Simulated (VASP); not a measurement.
# RbVBr3: equation of state with PBE

The system is RbVBr3.

```
Rb Br V
1.0
     7.40800    0.00000    0.00000
    -3.70400    6.41552    0.00000
     0.00000    0.00000    6.28000
Rb Br V
2 6 2
Direct
  0.66667 0.33333 0.25000
  0.33333 0.66667 0.75000
  0.33320 0.16660 0.75000
  0.16660 0.83340 0.25000
  0.83340 0.66680 0.75000
  0.66680 0.83340 0.25000
  0.83340 0.16660 0.75000
  0.16660 0.33320 0.25000
  0.00000 0.00000 0.50000
  0.00000 0.00000 0.00000
```

| Quantity | Value |
| --- | --- |
| Program | VASP 6.6.1 |
| Task | equation of state |
| Functional | PBE |
| Potentials or basis | VASP PAW PBE potentials, release 64 (Rb_sv, Br, V_sv) |
| Cutoff | 520 eV |
| k mesh | 4 × 4 × 5 |
| Occupations | fermi-dirac, width 0.05 eV |
| Spin | collinear spin, ferromagnetic start |
| Starting moments | [0.0, 0.0, 0.0, 0.0, 0.0, 0.0, 0.0, 0.0, 2.0, 2.0] μB |

```
Equilibrium volume                        : 30.58 Å³/atom (rough: see the caveat)
Bulk modulus at fixed shape and positions : 22 GPa (rough)
```

Energy against volume, from the lowest point:
```tsv
volume (Å³/atom)	energy (meV/atom)
28.056	23.57
28.653	12.10
29.249	5.51
29.846	1.56
30.443	0.00
31.040	0.60
```

All runs of the series together: 48 min on 1 thread of Intel(R) Xeon(R) Platinum 8559C (Emerald Rapids) (shared host).

Caveat: the fit is doubtful: noisy points or a state that changes with volume; the cell was scaled at fixed shape and fractional positions, which overstates the stiffness of a crystal with free parameters, most of all of layers and chains.
